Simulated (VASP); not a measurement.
Here is a VASP 6.6.1 calculation.

File INCAR:

```
SYSTEM = Ca3SnO
PREC     = Accurate       ! precision mode
ENCUT    = 520            ! plane-wave cutoff, eV
EDIFF    = 1E-6           ! SCF threshold, eV
ISMEAR   = -1             ! smearing method
SIGMA    = 0.05           ! smearing width, eV
LREAL    = .False.        ! projectors in reciprocal space
LASPH    = .True.         ! aspherical terms in the spheres
NELM     = 100            ! most SCF steps
ALGO     = Fast           ! electronic algorithm
ISIF     = 2              ! what is computed and relaxed
LWAVE    = .False.        ! write WAVECAR
LCHARG   = .False.        ! write CHGCAR
GGA      = PE             ! functional
NBANDS   = 61             ! bands
```

Contents of KPOINTS:

```
regular mesh
0
Gamma
  6 6 6
  0 0 0
```

The input POSCAR:

```
Ca3SnO
1.0
    0.0000000000      4.8340000000      4.8340000000
    4.8340000000      0.0000000000      4.8340000000
    4.8340000000      4.8340000000      0.0000000000
Ca Sn O
6 2 2
Direct
    0.5000000000      0.0000000000      0.0000000000
    0.0000000000      0.5000000000      0.0000000000
    0.0000000000      0.0000000000      0.5000000000
    0.0000000000      0.5000000000      0.5000000000
    0.5000000000      0.0000000000      0.5000000000
    0.5000000000      0.5000000000      0.0000000000
    0.0000000000      0.0000000000      0.0000000000
    0.5000000000      0.5000000000      0.5000000000
    0.2500000000      0.2500000000      0.2500000000
    0.7500000000      0.7500000000      0.7500000000
```

Potentials or basis: VASP PAW PBE potentials, release 64 (Ca_sv, Sn_d, O).

Command:

```sh
$ cat potpaw_PBE.64/Ca_sv/POTCAR potpaw_PBE.64/Sn_d/POTCAR potpaw_PBE.64/O/POTCAR > POTCAR
$ mpirun -np 1 vasp_std > vasp.out
```

Problem. Estimate the pressure.

Solution. 0.5 GPa.

Problem. What does it give for the band gap on the k mesh?

Solution. None (metal or under the smearing width).

The PBE single point behind this (10 atoms in its input) took 19 min on one MPI rank of Intel Xeon Platinum 8488C (Sapphire Rapids). The host was shared with other jobs, which can slow a run.
